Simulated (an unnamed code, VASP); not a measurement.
# Cross-check of AlSi23O48 ([AlO4]0 centre in alpha-quartz) between VASP and the unnamed code

Wanted: the spread between two codes on one cell, functional and k mesh. The cell is taken from a series of runs on this material, whose earlier steps may have relaxed, scaled, displaced or heated it; both programs get it as it stands.

Calculated with the unnamed code; plane waves, with VASP 6.6.1 beside it; HSE06.

In doubt: the hybrid run may have settled on a false gap or state, so the values of those runs are not to be relied on.

## Step 1: Starting point

The cell holds 72 atoms: 23 Si, 48 O and 1 Al. Cell: a = 10.037 Å, b = 10.037 Å, c = 11.018 Å, α = 90.0°, β = 90.0°, γ = 120.0°. It derives from SiO2 (SiO2 (P3_221)). Nearest the centre at fractional (0.262, 0.262, 0.500): Al72 at 0.08 Å, O24 at 1.70 Å, O33 at 1.71 Å, O32 at 1.78 Å, O29 at 1.79 Å, Si1 at 3.14 Å, Si5 at 3.14 Å, Si16 at 3.19 Å.

## Step 2: unnamed code: single point, HSE06

The unnamed code runs on its default PAW (the set named soft_2) files.

With cell and atoms fixed, the geometry can't cause a difference; cores, projectors, grids and the points listed under the comparison can.

Contents of input.yaml:

```yaml
crystal:
  lattice:
    - [10.03667685, 0.0, 0.0]
    - [-5.01833842, 8.69201712, 0.0]
    - [0.0, 0.0, 11.01794798]
  atoms:
    - { symbol: Si, position: [0.236558851, -0.000794591, 0.330436547] }
    - { symbol: Si, position: [0.00234941, 0.238671413, 0.167427958] }
    - { symbol: Si, position: [0.26437996, 0.264469001, 3.4231e-05] }
    - { symbol: O, position: [0.205782218, 0.130468637, 0.385486755] }
    - { symbol: O, position: [0.370545928, 0.075656714, 0.226649429] }
    - { symbol: O, position: [0.423616643, 0.294651984, 0.063312168] }
    - { symbol: O, position: [0.131872809, 0.209642171, 0.103908476] }
    - { symbol: O, position: [0.077896811, 0.375046418, 0.268319396] }
    - { symbol: O, position: [0.296138485, 0.440642924, 0.437901395] }
    - { symbol: Si, position: [0.238526653, 0.002456488, 0.832615999] }
    - { symbol: Si, position: [-0.000949803, 0.236659424, 0.66965816] }
    - { symbol: Al, position: [0.269264485, 0.269528144, 0.500006646] }
    - { symbol: O, position: [0.209452191, 0.131927663, 0.896176633] }
    - { symbol: O, position: [0.374886933, 0.078067795, 0.731720063] }
    - { symbol: O, position: [0.440333353, 0.29638584, 0.562255812] }
    - { symbol: O, position: [0.1302352, 0.20581406, 0.614555256] }
    - { symbol: O, position: [0.075597299, 0.370657637, 0.773422421] }
    - { symbol: O, position: [0.294631024, 0.423712911, 0.936723241] }
    - { symbol: Si, position: [0.235833921, 0.507258153, 0.331733594] }
    - { symbol: Si, position: [-0.003573132, 0.73253716, 0.166633158] }
    - { symbol: Si, position: [0.259757845, 0.762532166, -0.000728531] }
    - { symbol: O, position: [0.201881917, 0.636568279, 0.390992817] }
    - { symbol: O, position: [0.367042569, 0.583611146, 0.226126862] }
    - { symbol: O, position: [0.420710596, 0.798383545, 0.062695004] }
    - { symbol: O, position: [0.123487057, 0.701712563, 0.100559199] }
    - { symbol: O, position: [0.078598733, 0.864610682, 0.26995722] }
    - { symbol: O, position: [0.294056736, 0.926912134, 0.437533017] }
    - { symbol: Si, position: [0.237398919, 0.500062579, 0.833472553] }
    - { symbol: Si, position: [0.000127399, 0.739938172, 0.666996895] }
    - { symbol: Si, position: [0.260736909, 0.765539345, 0.498500652] }
    - { symbol: O, position: [0.208955157, 0.630522013, 0.895492287] }
    - { symbol: O, position: [0.367660596, 0.57609802, 0.727798207] }
    - { symbol: O, position: [0.418647332, 0.791204931, 0.561040362] }
    - { symbol: O, position: [0.128507979, 0.709969882, 0.602655322] }
    - { symbol: O, position: [0.07926164, 0.87570396, 0.768190097] }
    - { symbol: O, position: [0.287836279, 0.921217478, 0.93758172] }
    - { symbol: Si, position: [0.739867873, 0.000222956, 0.333067911] }
    - { symbol: Si, position: [0.499956218, 0.237462452, 0.166610354] }
    - { symbol: Si, position: [0.762401083, 0.259895187, 0.000789622] }
    - { symbol: O, position: [0.709850736, 0.128546625, 0.397448044] }
    - { symbol: O, position: [0.875616886, 0.079405881, 0.231868384] }
    - { symbol: O, position: [0.92109772, 0.287898777, 0.062415054] }
    - { symbol: O, position: [0.630460424, 0.20904808, 0.104634823] }
    - { symbol: O, position: [0.575943154, 0.367758817, 0.272269123] }
    - { symbol: O, position: [0.791161719, 0.418757898, 0.438925532] }
    - { symbol: Si, position: [0.732336097, -0.003423157, 0.833424186] }
    - { symbol: Si, position: [0.507054636, 0.236040546, 0.668321158] }
    - { symbol: Si, position: [0.765404007, 0.260850105, 0.501533948] }
    - { symbol: O, position: [0.701543061, 0.123693433, 0.899435882] }
    - { symbol: O, position: [0.864474878, 0.078711398, 0.730148362] }
    - { symbol: O, position: [0.926737147, 0.294190528, 0.562600942] }
    - { symbol: O, position: [0.636317324, 0.202099606, 0.608949732] }
    - { symbol: O, position: [0.583487465, 0.36721196, 0.773945821] }
    - { symbol: O, position: [0.798200149, 0.420861018, 0.937422902] }
    - { symbol: Si, position: [0.735724706, 0.496269648, 0.335186707] }
    - { symbol: Si, position: [0.499208427, 0.741842349, 0.16462404] }
    - { symbol: Si, position: [0.75994578, 0.760103554, 2.9571e-05] }
    - { symbol: O, position: [0.70589233, 0.62584855, 0.397259322] }
    - { symbol: O, position: [0.867768083, 0.573611207, 0.230414208] }
    - { symbol: O, position: [0.917672748, 0.790695059, 0.065981256] }
    - { symbol: O, position: [0.624558261, 0.706883444, 0.101153863] }
    - { symbol: O, position: [0.580772962, 0.874875601, 0.267537661] }
    - { symbol: O, position: [0.790963315, 0.918197762, 0.435709055] }
    - { symbol: Si, position: [0.741741061, 0.499361489, 0.835427598] }
    - { symbol: Si, position: [0.4961514, 0.735859583, 0.664852351] }
    - { symbol: Si, position: [0.759262161, 0.759362548, 0.500039474] }
    - { symbol: O, position: [0.706879218, 0.624803987, 0.898851355] }
    - { symbol: O, position: [0.874805015, 0.580833984, 0.732523558] }
    - { symbol: O, position: [0.91809256, 0.790996498, 0.564336742] }
    - { symbol: O, position: [0.625792334, 0.706070183, 0.602843033] }
    - { symbol: O, position: [0.573434091, 0.867955303, 0.769596831] }
    - { symbol: O, position: [0.790412261, 0.917823359, 0.934139017] }
basis:
  ecutwfc: 420
  xc_grid: 2
hamiltonian:
  xc: hse06
kpoints:
  mp_grid: { grid: [1, 1, 1] }
magnetization:
  spin_polarized: true
  initial_magnetization: 1
  spin_locking: { lock_magnetization: hard }
scf:
  occupations: { method: fermi_dirac, width: 0.01 }
  max_iter: 120
output:
  forces: true
  efg: {}
  eigenvalues: true
checkpoint:
  read: "../relax.run"
```

The run is started by

```sh
$ dft run input.yaml --threads 4 --pin off --max-ram 7536MiB --backend cpu --events-out ev --progress --plain --runs-dir out
```

Numbers of over 12 decimals in the logs are rounded to 6 here.

Log:

```text
Warning: checkpoint.read: hamiltonian.xc differs: saved pbe, current hse06; the SCF iterates under this deck's functional from the saved state
exact exchange: scf.exx.singularity resolves to wigner_seitz, which cuts the screened interaction at the faces of the exchange supercell's Wigner-Seitz cell, so that each pair interacts once, at the shortest of its separations (the periodic images that this leaves out come, for a point-like exchange hole, to about 0.008 eV on a filled level). The cut falls within the interaction's reach, and what an exchange supercel [...]
Engine: dft, aarch64-unknown-linux-gnu
Pseudopotentials: kind: paw
Pseudopotential: Si, paw, valence charge 4, recommended cutoff 420 eV (normal), Si.paw
Pseudopotential: O, paw, valence charge 6, recommended cutoff 420 eV (normal), O.paw
Pseudopotential: Al, paw, valence charge 3, recommended cutoff 420 eV (normal), Al.paw
Functional definition: HSE06
  parameter a = 0.25
  parameter omega = 0.11/bohr
  exchange = pbe_x - a*pbe_x_sr(omega) + a*exact_x_sr(omega)
  correlation = pbe_c
Crystal: 72 atoms, lattice volume = 961.194 Å³
Basis set: ecut = 420 eV, 18781 PW (Γ), exchange–correlation on 144×144×150 points (8 copies of the dense FFT grid, shifted against one another)
Bands: 264, of which v1, the nominal top of the filled ones, is band 192 counted from 1 (191 counted from 0)
Symmetry: 1 space group operations
Space group: P1 (ITA 1), of the structure as read, at distance tolerance 9.9e-5 Å
Magnetic group: BNS 1.1 (UNI 1), of the structure as read, at distance tolerance 9.9e-5 Å
k-points: 1
Non-local potential: Si, projectors of the file, l = 0: 2, l = 1: 2, l = 2: 2
Non-local potential: O, projectors of the file, l = 0: 2, l = 1: 2, l = 2: 1
Non-local potential: Al, projectors of the file, l = 0: 2, l = 1: 2, l = 2: 1
PAW form: soft (Blöchl's): semilocal exchange-correlation on the pseudo side does not see the compensation charge
PAW frozen core: Si, regenerated for the run's functional, and the local potential with it (the file was generated under x = pbe(κ = 0.804, μ = 0.219515), c = pbe(β = 0.066725))
PAW frozen core: O, regenerated for the run's functional, and the local potential with it (the file was generated under x = pbe(κ = 0.804, μ = 0.219515), c = pbe(β = 0.066725))
PAW frozen core: Al, regenerated for the run's functional, and the local potential with it (the file was generated under x = pbe(κ = 0.804, μ = 0.219515), c = pbe(β = 0.066725))
PAW one-centre angular grid: Si, 110 points (default); XC on 64 Gauss nodes
PAW one-centre angular grid: O, 110 points (default); XC on 96 Gauss nodes
PAW one-centre angular grid: Al, 110 points (default); XC on 64 Gauss nodes
Initial density: read from a saved state, or passed on in memory by an earlier SCF of this step, an earlier step, the calling program or the single point that the run made first
Starting moments: Σ|m| = 1 μB on 72 of 72 sites; this step starts from the density that it was given
Initial wavefunctions: pseudopotential atomic-orbital guess
Functional: x = pbe(κ = 0.804, μ = 0.219515), c = pbe(β = 0.066725), warm-up for x = pbe(κ = 0.804, μ = 0.219515) + 0.25 (exact − pbe) at short range (hse, ω = 0.207870 Å⁻¹), c = pbe(β = 0.066725); HSE06 as pw.x's `hse` composes it (authors' and Libxc's form: `xc: wpbeh`)
iter 1 solved again at ethr=6.52e-6 eV; its pass at ethr=1.00e-1 eV (dr2=2.50e-2 eV) is discarded
SCF iter   1: F=—  HF=-42477.015933 eV  |F-HF|=—  |Δ(HF+E_count)|=         —  Δρ=7.38e-4 (↑1.82e-4 ↓7.38e-4)  dr2=3.25e-3  dr2_m=1.13e-3  M=1.000 μB ∫|m|=1.105 μB  β_m=0.30  ethr=6.52e-6  ⟨swp⟩=20.0  Hψ=5728  notcnv=14  reapply=2
preconditioner: auto → none  [insulator: Δε(μ)=0.101 eV  Ē_g=16.522 eV  σ=0.010 eV  W_gap=0.99  n_scr=212 (ndim 8)  ℏωp=23.4 eV  f_vac=0.140  D(μ)=1.28/eV (n_scr^D=0)]
[...]
atom  55  Si V_zz =    +0.781569   η = 0.4793   by run symmetry: allowed
            electrostatic potential = -1353.509520 V   contact ρ = 12786.104191 e/Å³   contact ρ_s (e/Å³): all electrons -0.002546, valence -0.002532
  atom  56  Si V_zz =    +0.800329   η = 0.9168   by run symmetry: allowed
            electrostatic potential = -1353.620317 V   contact ρ = 12786.148247 e/Å³   contact ρ_s (e/Å³): all electrons -0.005652, valence -0.005685
  atom  57  Si V_zz =    +0.929723   η = 0.5964   by run symmetry: allowed
            electrostatic potential = -1353.556111 V   contact ρ = 12786.098490 e/Å³   contact ρ_s (e/Å³): all electrons -0.000834, valence -0.000832
  atom  58  O  V_zz =   +10.003404   η = 0.1776   by run symmetry: allowed
            electrostatic potential = -618.503540 V   contact ρ = 2149.541903 e/Å³   contact ρ_s (e/Å³): all electrons +0.000411, valence +0.001873
  atom  59  O  V_zz =   +10.076614   η = 0.1841   by run symmetry: allowed
            electrostatic potential = -618.495631 V   contact ρ = 2149.566096 e/Å³   contact ρ_s (e/Å³): all electrons -0.000610, valence -0.000424
  atom  60  O  V_zz =   +10.051529   η = 0.1773   by run symmetry: allowed
            electrostatic potential = -618.492723 V   contact ρ = 2149.540584 e/Å³   contact ρ_s (e/Å³): all electrons -0.000445, valence -0.000351
  atom  61  O  V_zz =    +9.924619   η = 0.1801   by run symmetry: allowed
            electrostatic potential = -618.522948 V   contact ρ = 2149.561361 e/Å³   contact ρ_s (e/Å³): all electrons -0.000601, valence -0.000445
  atom  62  O  V_zz =    +9.993293   η = 0.1602   by run symmetry: allowed
            electrostatic potential = -618.496227 V   contact ρ = 2149.528443 e/Å³   contact ρ_s (e/Å³): all electrons -0.000095, valence +0.000768
  atom  63  O  V_zz =    +9.965407   η = 0.1743   by run symmetry: allowed
            electrostatic potential = -618.482369 V   contact ρ = 2149.493441 e/Å³   contact ρ_s (e/Å³): all electrons -0.002243, valence -0.001611
  atom  64  Si V_zz =    +0.800579   η = 0.9138   by run symmetry: allowed
            electrostatic potential = -1353.617838 V   contact ρ = 12786.147968 e/Å³   contact ρ_s (e/Å³): all electrons -0.005741, valence -0.005773
  atom  65  Si V_zz =    +0.782593   η = 0.4761   by run symmetry: allowed
            electrostatic potential = -1353.509362 V   contact ρ = 12786.103877 e/Å³   contact ρ_s (e/Å³): all electrons -0.002544, valence -0.002530
  atom  66  Si V_zz =    +0.767050   η = 0.4569   by run symmetry: allowed
            electrostatic potential = -1353.542583 V   contact ρ = 12786.083707 e/Å³   contact ρ_s (e/Å³): all electrons -0.001241, valence -0.001254
  atom  67  O  V_zz =    +9.927155   η = 0.1798   by run symmetry: allowed
            electrostatic potential = -618.521622 V   contact ρ = 2149.559232 e/Å³   contact ρ_s (e/Å³): all electrons -0.000602, valence -0.000443
  atom  68  O  V_zz =    +9.990543   η = 0.1604   by run symmetry: allowed
            electrostatic potential = -618.494714 V   contact ρ = 2149.530253 e/Å³   contact ρ_s (e/Å³): all electrons -0.000109, valence +0.000742
  atom  69  O  V_zz =    +9.965955   η = 0.1743   by run symmetry: allowed
            electrostatic potential = -618.482508 V   contact ρ = 2149.493061 e/Å³   contact ρ_s (e/Å³): all electrons -0.002235, valence -0.001610
  atom  70  O  V_zz =   +10.003731   η = 0.1778   by run symmetry: allowed
            electrostatic potential = -618.503256 V   contact ρ = 2149.541106 e/Å³   contact ρ_s (e/Å³): all electrons +0.000397, valence +0.001844
  atom  71  O  V_zz =   +10.075476   η = 0.1841   by run symmetry: allowed
            electrostatic potential = -618.495087 V   contact ρ = 2149.566850 e/Å³   contact ρ_s (e/Å³): all electrons -0.000604, valence -0.000417
  atom  72  O  V_zz =   +10.052132   η = 0.1773   by run symmetry: allowed
            electrostatic potential = -618.492814 V   contact ρ = 2149.539571 e/Å³   contact ρ_s (e/Å³): all electrons -0.000447, valence -0.000359
--- Band table (eV) ---
  k-point 0 ↑: bands = [... 188 lower, 0.4954, 0.5882, 0.6141, 0.6384, 8.1628, 10.1144, 10.1306, 10.4371, ... 68 higher]
  k-point 0 ↓: bands = [... 188 lower, 0.6296, 0.7381, 0.9101, 1.5241, 8.1718, 10.1341, 10.1453, 10.4473, ... 68 higher]
```

Wall time 6.6 min (4 threads of Arm Neoverse V1, shared host); peak memory 3 GiB.

[end of part 1 of 2]

[Lines on the potential files, build, host, timing and source positions are cut from VASP's logs without a mark.]

[Logs are printed without paths, hosts, clocks, repeated set-up lines and the standing remarks that a program may print on its own settings, such as how far it seeks lower states.]

[Hosts, paths, dates, database ids (printed as entryN), source tags and the programs' standing remarks are cut or masked in the printed files.]

[VASP runs that did not converge can be left out without a line of their own.]
